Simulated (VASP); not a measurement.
# KRb3 (Pm-3m) in VASP: notebook

KRb3 is run at these levels: PBEsol+D3(BJ); tasks: single point.

All numbers are computed with VASP 6.6.1; they aren't measurements. Logs are shortened: lines on timing, memory, paths and dates and some standing lists are left out, and cuts for length are marked.

**1. The cell of the first run**

Symmetry: Pm-3m, No. 221, cubic system. Conventional cell: a = 6.756 Å, b = 6.756 Å, c = 6.756 Å, α = 90.00°, β = 90.00°, γ = 90.00°.

**2. Single point, PBEsol+D3(BJ)**

The input, INCAR:

```
ALGO = Normal
EDIFF = 1E-6
ENCUT = 520
GGA = PS
ISIF = 2
ISMEAR = 0
IVDW = 12
LASPH = T
LCHARG = T
LELF = T
LREAL = F
LVHAR = T
LWAVE = F
NBANDS = 26
NELM = 80
PREC = Accurate
SIGMA = 0.1
```

The input, KPOINTS:

```
k-points
0
Gamma
  3 3 3
```

The input, POSCAR:

```
KRb3
1.0
    6.7557739269      0.0000000000      0.0000000000
    0.0000000000      6.7557739269      0.0000000000
    0.0000000000      0.0000000000      6.7557739269
K Rb
1 3
Direct
    0.0000000000      0.0000000000      0.0000000000
    0.0000000000      0.5000000000      0.5000000000
    0.5000000000      0.0000000000      0.5000000000
    0.5000000000      0.5000000000      0.0000000000
```

Potentials or basis: VASP PAW PBE potentials, release 64 (K_sv, Rb_sv).

Started as:

```bash
$ cat potpaw_PBE.64/K_sv/POTCAR potpaw_PBE.64/Rb_sv/POTCAR > POTCAR
$ mpirun -np 1 vasp_std > vasp.out
```

OUTCAR:

```text
EDIFF = 1E-6
   ENCUT = 520
   GGA = PS
   ISIF = 2
   ISMEAR = 0
   IVDW = 12
   LASPH = T
   LREAL = F
   NELM = 80
   PREC = Accurate
 IVDW          = 12

 ion  position               nearest neighbor table
   1  0.000  0.000  0.000-   2 4.78   3 4.78   4 4.78   2 4.78   3 4.78   2 4.78   4 4.78   2 4.78
                             3 4.78   4 4.78   3 4.78   4 4.78
   2  0.000  0.500  0.500-   1 4.78   3 4.78   4 4.78   1 4.78   4 4.78   1 4.78   3 4.78   1 4.78
                             3 4.78   4 4.78   4 4.78   3 4.78
   3  0.500  0.000  0.500-   1 4.78   2 4.78   4 4.78   1 4.78   4 4.78   2 4.78   4 4.78   4 4.78
                             1 4.78   2 4.78   1 4.78   2 4.78
   4  0.500  0.500  0.000-   1 4.78   2 4.78   3 4.78   2 4.78   3 4.78   1 4.78   3 4.78   3 4.78
                             1 4.78   2 4.78   2 4.78   1 4.78

  LATTYP: Found a simple cubic cell.
 ALAT       =     6.7557739269

  Lattice vectors:

 A1 = (   6.7557739269,   0.0000000000,   0.0000000000)
 A2 = (   0.0000000000,   6.7557739269,   0.0000000000)
 A3 = (   0.0000000000,   0.0000000000,   6.7557739269)

Analysis of symmetry for initial positions (statically):
=====================================================================
 Subroutine PRICEL returns:
 Original cell was already a primitive cell.

 Routine SETGRP: Setting up the symmetry group for a
 simple cubic supercell.

 Subroutine GETGRP returns: Found 48 space group operations
 (whereof 48 operations were pure point group operations)
 out of a pool of 48 trial point group operations.

The static configuration has the point symmetry O_h .

Analysis of symmetry for dynamics (positions and initial velocities):
=====================================================================
 Subroutine PRICEL returns:
 Original cell was already a primitive cell.

 Routine SETGRP: Setting up the symmetry group for a
 simple cubic supercell.

 Subroutine GETGRP returns: Found 48 space group operations
 (whereof 48 operations were pure point group operations)
 out of a pool of 48 trial point group operations.

The dynamic configuration has the point symmetry O_h .

 Subroutine INISYM returns: Found 48 space group operations
 (whereof 48 operations are pure point group operations),
 and found     1 'primitive' translations

----------------------------------------------------------------------------------------

                                     Primitive cell

  volume of cell :     308.3368

  direct lattice vectors                    reciprocal lattice vectors
     6.755773927  0.000000000  0.000000000     0.148021531  0.000000000  0.000000000
     0.000000000  6.755773927  0.000000000     0.000000000  0.148021531  0.000000000
     0.000000000  0.000000000  6.755773927     0.000000000  0.000000000  0.148021531

  length of vectors
     6.755773927  6.755773927  6.755773927     0.148021531  0.148021531  0.148021531

  position of ions in fractional coordinates (direct lattice)
     0.000000000  0.000000000  0.000000000
     0.000000000  0.500000000  0.500000000
     0.500000000  0.000000000  0.500000000
     0.500000000  0.500000000  0.000000000

  ion indices of the primitive-cell ions
   primitive index   ion index
                 1           1
                 2           2
                 3           3
                 4           4

----------------------------------------------------------------------------------------

 KPOINTS: k-points

Automatic generation of k-mesh.
 Grid dimensions read from file:
 generate k-points for:    3    3    3

 Generating k-lattice:

  Cartesian coordinates                     Fractional coordinates (reciprocal lattice)
     0.049340510  0.000000000  0.000000000     0.333333333  0.000000000  0.000000000
     0.000000000  0.049340510  0.000000000     0.000000000  0.333333333  0.000000000
     0.000000000  0.000000000  0.049340510     0.000000000  0.000000000  0.333333333

  Length of vectors
     0.049340510  0.049340510  0.049340510

  Shift w.r.t. Gamma in fractional coordinates (k-lattice)
     0.000000000  0.000000000  0.000000000

 Subroutine IBZKPT returns following result:
 ===========================================

 Found      4 irreducible k-points:

 Following reciprocal coordinates:
            Coordinates               Weight
  0.000000  0.000000  0.000000      1.000000
  0.333333  0.000000  0.000000      6.000000
  0.333333  0.333333  0.000000     12.000000
  0.333333  0.333333  0.333333      8.000000
   k-points           NKPTS =      4   k-points in BZ     NKDIM =      4   number of bands    NBANDS=     26
   number of dos      NEDOS =    301   number of ions     NIONS =      4
   total plane-waves  NPLWV = 125000
   dimension x,y,z NGX =    50 NGY =   50 NGZ =   50
   dimension x,y,z NGXF=   100 NGYF=  100 NGZF=  100
   ions per type =               1   3
   NGX,Y,Z   is equivalent  to a cutoff of  12.30, 12.30, 12.30 a.u.
   NGXF,Y,Z  is equivalent  to a cutoff of  24.61, 24.61, 24.61 a.u.
 SYSTEM =  unknown system
   PREC   = accura    normal or accurate (medium, high low for compatibility)
   ISTART =      0    job   : 0-new  1-cont  2-samecut
   ICHARG =      2    charge: 1-file 2-atom 10-const
   ISPIN  =      1    spin polarized calculation?
   LNONCOLLINEAR =      F non collinear calculations
   LSORBIT =      F    spin-orbit coupling
   LASPH  =      T    aspherical Exc in radial PAW
   ENCUT  =  520.0 eV  38.22 Ry    6.18 a.u.  12.56 12.56 12.56*2*pi/ulx,y,z
   NELM   =     80;   NELMIN=  2; NELMDL= -5     # of ELM steps
   EDIFF  = 0.1E-05   stopping-criterion for ELM
   LREAL  =      F    real-space projection
   EDIFFG = 0.1E-04   stopping-criterion for IOM
   NSW    =      0    number of steps for IOM
   IBRION =     -1    ionic relax: 0-MD 1-quasi-New 2-CG
   NFREE  =      0    steps in history (QN), initial steepest desc. (CG)
   ISIF   =      2    stress and relaxation
   ISYM   =      2    0-nonsym 1-usesym 2-fastsym
   POTIM  = 0.5000    time-step for ionic-motion
   TEBEG  =    0.0;   TEEND  =   0.0 temperature during run
   PSTRESS=    0.0 pullay stress
   NELECT =      36.0000    total number of electrons
   NUPDOWN=      -1.0000    fix difference up-down
   EMIN   =  10.00;   EMAX   =-10.00  energy-range for DOS
   EFERMI =   0.00;   METHOD = LEGACY
   ISMEAR =     0;   SIGMA  =   0.10  broadening in eV -4-tet -1-fermi 0-gaus
   EFERMI_NEDOS =   21; number of points for ismear=-14 and -15
   IALGO  =     38    algorithm
   IMIX   =      4    mixing-type and parameters
     AMIX     =   0.40;   BMIX     =  1.00
     AMIX_MAG =   1.60;   BMIX_MAG =  1.00
  volume/ion in A,a.u.               =      77.08       520.19
  Fermi-wavevector in a.u.,A,eV,Ry     =   0.800142  1.512050  8.710826  0.640228
  Thomas-Fermi vector in A             =   1.907381
   LORBIT       =      0    0 simple, 1 ext, 2 COOP (PROOUT), +10 PAW based schemes
   GGA     = PS    functional components
   LHFCALC =     F    Hartree Fock is set to
   AEXX    =    0.0000 exact exchange contribution
   IVDW    =    12    specifies the selected vdW correction
   LEPSILON=     F    determine dielectric tensor
   LRPA    =     F    only Hartree local field effects (RPA)
 non-spin polarized calculation
 Gauss-broadening in eV      SIGMA  =   0.10
  energy-cutoff  :      520.00
  volume of cell :      308.34
 maximum number of plane-waves:      8321
 NGX is ok and might be reduce to    50
   NGX = 25   NGY = 25   NGZ = 25

 number of electron      36.0000002 magnetization

 Free energy of the ion-electron system (eV)
  ---------------------------------------------------
  ext. energy  EPLUGINS =         0.00000000
  ---------------------------------------------------
  free energy    TOTEN  =        -4.06723092 eV

  energy without entropy =       -4.04109364  energy(sigma->0) =       -4.05416228

 E-fermi :   0.1307     XC(G=0):  -5.8601

 val. band max:        0.0620915299   @ k =   0.3333   0.3333   0.0000
 cond. band min:       0.3213249757   @ k =   0.3333   0.3333   0.3333
 fundamental gap:      0.2592334458
 Fermi energy:         0.1306827091

 k-point     1 :       0.0000    0.0000    0.0000
  band No.  band energies     occupation
      1     -31.8407      2.00000
      2     -28.5785      2.00000
      3     -28.5700      2.00000
      4     -28.5700      2.00000
      5     -15.3858      2.00000
      6     -15.3858      2.00000
[... 18 lines left out ...]
     25       2.0816      0.00000
     26       2.0816      0.00000

 k-point     2 :       0.3333    0.0000    0.0000
  band No.  band energies     occupation
      1     -31.8407      2.00000
      2     -28.5767      2.00000
      3     -28.5718      2.00000
      4     -28.5700      2.00000
      5     -15.3860      2.00000
      6     -15.3857      2.00000
[... 18 lines left out ...]
     25       2.3910      0.00000
     26       2.7396      0.00000

 k-point     3 :       0.3333    0.3333    0.0000
  band No.  band energies     occupation
      1     -31.8407      2.00000
      2     -28.5752      2.00000
      3     -28.5721      2.00000
      4     -28.5711      2.00000
      5     -15.3861      2.00000
      6     -15.3860      2.00000
[... 18 lines left out ...]
     25       2.4878      0.00000
     26       2.4970      0.00000

 k-point     4 :       0.3333    0.3333    0.3333
  band No.  band energies     occupation
      1     -31.8407      2.00000
      2     -28.5742      2.00000
      3     -28.5721      2.00000
      4     -28.5721      2.00000
      5     -15.3861      2.00000
      6     -15.3861      2.00000
[... 18 lines left out ...]
     25       3.0964      0.00000
     26       3.0971      0.00000

------------------------ aborting loop because EDIFF is reached ----------------------------------------

 Edisp (eV)   -0.54573

 E8    (eV) :    -0.4209

  FORCE on cell =-STRESS in cart. coord.  units (eV):
  Direction    XX          YY          ZZ          XY          YZ          ZX
  --------------------------------------------------------------------------------------
  -------------------------------------------------------------------------------------
  Total      -0.00480    -0.00480    -0.00480    -0.00000    -0.00000    -0.00000
  in kB      -0.02496    -0.02496    -0.02496    -0.00000    -0.00000    -0.00000
  external pressure =       -0.02 kB  Pullay stress =        0.00 kB

 VOLUME and BASIS-vectors are now :
 -----------------------------------------------------------------------------
  energy-cutoff  :      520.00
  volume of cell :      308.34
      direct lattice vectors                 reciprocal lattice vectors
     6.755773927  0.000000000  0.000000000     0.148021531  0.000000000  0.000000000
     0.000000000  6.755773927  0.000000000     0.000000000  0.148021531  0.000000000
     0.000000000  0.000000000  6.755773927     0.000000000  0.000000000  0.148021531

 POSITION                                       TOTAL-FORCE (eV/Angst)
 -----------------------------------------------------------------------------------
      0.00000      0.00000      0.00000         0.000000      0.000000      0.000000
      0.00000      3.37789      3.37789         0.000000      0.000000      0.000000
      3.37789      0.00000      3.37789         0.000000      0.000000      0.000000
      3.37789      3.37789      0.00000         0.000000      0.000000      0.000000
 -----------------------------------------------------------------------------------
    total drift:                                0.000000     -0.000000      0.000000

  FREE ENERGIE OF THE ION-ELECTRON SYSTEM (eV)
  ---------------------------------------------------
  free  energy   TOTEN  =        -4.6129560508 eV

  energy  without entropy=       -4.5868187656  energy(sigma->0) =       -4.59988741
```

Run time: 51 s. Hardware: 1 thread of Intel Xeon 6975P-C, shared host; peak memory 0.34 GiB.

What came out:

```yaml
Free_energy: -4.6130 eV
Pressure: 0.0 GPa
Band_gap_on_the_k_mesh: zero (band 18 reaches 0.68 eV, above the bottom of band 19 at 0.06 eV)
Dispersion_energy_per_atom: -0.136 eV
```

Caveat: three body term missing; the PAW data sets were made with another functional, which shifts forces and pressure a little; pairwise dispersion overbinds metals, which lowers pressure and volume.

**3. Single point, PBEsol+D3(BJ)**

This run uses another cell than the first one, of 91.06 Å³/atom, 1.181 times its volume.

The input, INCAR:

```
SYSTEM = KRb3
PREC     = Accurate       ! precision mode
ENCUT    = 520            ! plane-wave cutoff, eV
EDIFF    = 1E-6           ! SCF threshold, eV
ISMEAR   = 0              ! smearing method
SIGMA    = 0.1            ! smearing width, eV
LREAL    = .FALSE.        ! projectors in reciprocal space
LASPH    = .TRUE.         ! aspherical terms in the spheres
NELM     = 60             ! most SCF steps
ALGO     = Normal         ! electronic algorithm
ISIF     = 2              ! what is computed and relaxed
LWAVE    = .FALSE.        ! write WAVECAR
LCHARG   = .FALSE.        ! write CHGCAR
GGA      = PS             ! functional
IVDW     = 12             ! dispersion correction
NBANDS   = 26             ! bands
```

The input, KPOINTS:

```
Automatic mesh
0
G
  3 3 3
  0 0 0
```

The input, POSCAR:

```
KRb3
1.0
    7.1414900000      0.0000000000      0.0000000000
    0.0000000000      7.1414900000      0.0000000000
    0.0000000000      0.0000000000      7.1414900000
K Rb
1 3
Direct
    0.0000000000      0.0000000000      0.0000000000
    0.0000000000      0.5000000000      0.5000000000
    0.5000000000      0.0000000000      0.5000000000
    0.5000000000      0.5000000000      0.0000000000
```

Potentials or basis: VASP PAW PBE potentials, release 64 (K_sv, Rb_sv).

Started as:

```bash
$ cat potpaw_PBE.64/K_sv/POTCAR potpaw_PBE.64/Rb_sv/POTCAR > POTCAR
$ mpirun -np 1 vasp_std > vasp.out
```

OUTCAR:

```text
SYSTEM = KRb3
   PREC = Accurate
   ENCUT = 520
   EDIFF = 1E-6
   ISMEAR = 0
   LREAL = .FALSE.
   LASPH = .TRUE.
   NELM = 60
   ISIF = 2
   GGA = PS
   IVDW = 12
 IVDW          = 12

 ion  position               nearest neighbor table
   1  0.000  0.000  0.000-
   2  0.000  0.500  0.500-   3 5.05   4 5.05   4 5.05   3 5.05   3 5.05   4 5.05   4 5.05   3 5.05

   3  0.500  0.000  0.500-   2 5.05   4 5.05   4 5.05   2 5.05   4 5.05   4 5.05   2 5.05   2 5.05

   4  0.500  0.500  0.000-   2 5.05   3 5.05   2 5.05   3 5.05   3 5.05   3 5.05   2 5.05   2 5.05

  LATTYP: Found a simple cubic cell.
[... 297 lines left out ...]
  --------------------------------------------------------------------------------------
  -------------------------------------------------------------------------------------
  Total      -0.94682    -0.94682    -0.94682    -0.00000     0.00000    -0.00000
  in kB      -4.16498    -4.16498    -4.16498    -0.00000     0.00000    -0.00000
  external pressure =       -4.16 kB  Pullay stress =        0.00 kB

 VOLUME and BASIS-vectors are now :
 -----------------------------------------------------------------------------
  energy-cutoff  :      520.00
  volume of cell :      364.22
      direct lattice vectors                 reciprocal lattice vectors
     7.141490000  0.000000000  0.000000000     0.140026801  0.000000000  0.000000000
     0.000000000  7.141490000  0.000000000     0.000000000  0.140026801  0.000000000
     0.000000000  0.000000000  7.141490000     0.000000000  0.000000000  0.140026801

 POSITION                                       TOTAL-FORCE (eV/Angst)
 -----------------------------------------------------------------------------------
      0.00000      0.00000      0.00000         0.000000      0.000000      0.000000
      0.00000      3.57075      3.57075         0.000000      0.000000      0.000000
      3.57075      0.00000      3.57075         0.000000      0.000000      0.000000
      3.57075      3.57075      0.00000         0.000000      0.000000      0.000000
 -----------------------------------------------------------------------------------
    total drift:                                0.000000      0.000000      0.000000

  FREE ENERGIE OF THE ION-ELECTRON SYSTEM (eV)
  ---------------------------------------------------
  free  energy   TOTEN  =        -4.5310506525 eV

  energy  without entropy=       -4.5042010617  energy(sigma->0) =       -4.51762586
```

OSZICAR:

```text
N       E                     dE             d eps       ncg     rms          rms(c)
DAV:   1     0.255017470275E+03    0.25502E+03   -0.13633E+04   216   0.106E+03
DAV:   2     0.226666045862E+02   -0.23235E+03   -0.22871E+03   280   0.251E+02
DAV:   3    -0.329754251027E+01   -0.25964E+02   -0.25819E+02   326   0.695E+01
DAV:   4    -0.403548327759E+01   -0.73794E+00   -0.73656E+00   278   0.137E+01
DAV:   5    -0.406830273342E+01   -0.32819E-01   -0.32816E-01   308   0.196E+00    0.259E+00
DAV:   6    -0.406701857412E+01    0.12842E-02   -0.11648E-02   254   0.590E-01    0.159E+00
DAV:   7    -0.406799539518E+01   -0.97682E-03   -0.16636E-02   258   0.588E-01    0.117E-01
DAV:   8    -0.406828005025E+01   -0.28466E-03   -0.12622E-03   254   0.204E-01    0.587E-02
DAV:   9    -0.406831557430E+01   -0.35524E-04   -0.69053E-05   334   0.414E-02    0.234E-02
DAV:  10    -0.406832950267E+01   -0.13928E-04   -0.19278E-05   230   0.250E-02    0.483E-03
DAV:  11    -0.406832890851E+01    0.59415E-06   -0.18054E-06   178   0.616E-03
   1 F= -.45310507E+01 E0= -.45176259E+01  d E =-.268496E-01
```

stdout:

```text
POSCAR found type information on POSCAR K Rb
 POSCAR found :  2 types and       4 ions
 scaLAPACK will be used
 -----------------------------------------------------------------------------
|                                                                             |
|                                                                             |
|     You enforced a specific xc type in the INCAR file but a different       |
|     I HOPE YOU KNOW WHAT YOU ARE DOING!                                     |
|                                                                             |
 -----------------------------------------------------------------------------

 LDA part: xc-table for (Slater+PW92), standard interpolation
 POSCAR, INCAR and KPOINTS ok, starting setup
 FFT: planning ... GRIDC
 FFT: planning ... GRID_SOFT
 FFT: planning ... GRID
 WAVECAR not read
 entering main loop
```

It used 42 s of CPU time on 1 thread of Intel Xeon 6975P-C, on a shared host.

What came out:

```yaml
Free_energy: -4.5311 eV
Pressure: -0.4 GPa
Band_gap_on_the_k_mesh: zero (band 18 reaches 0.41 eV, above the bottom of band 19 at -0.31 eV)
Dispersion_energy_per_atom: -0.116 eV
```

Levels at points of the mesh, in eV from the Fermi level:
```
           k point  band 13  band 14  band 15  band 16  band 17  band 18  band 19  band 20  band 21  band 22
(0.00, 0.00, 0.00)   -12.88   -12.86   -12.86   -12.86    -1.89     0.65     0.82     0.82     1.39     1.39
```

Caveat: three body term missing; the PAW data sets were made with another functional, which shifts forces and pressure a little; pairwise dispersion overbinds metals, which lowers pressure and volume.
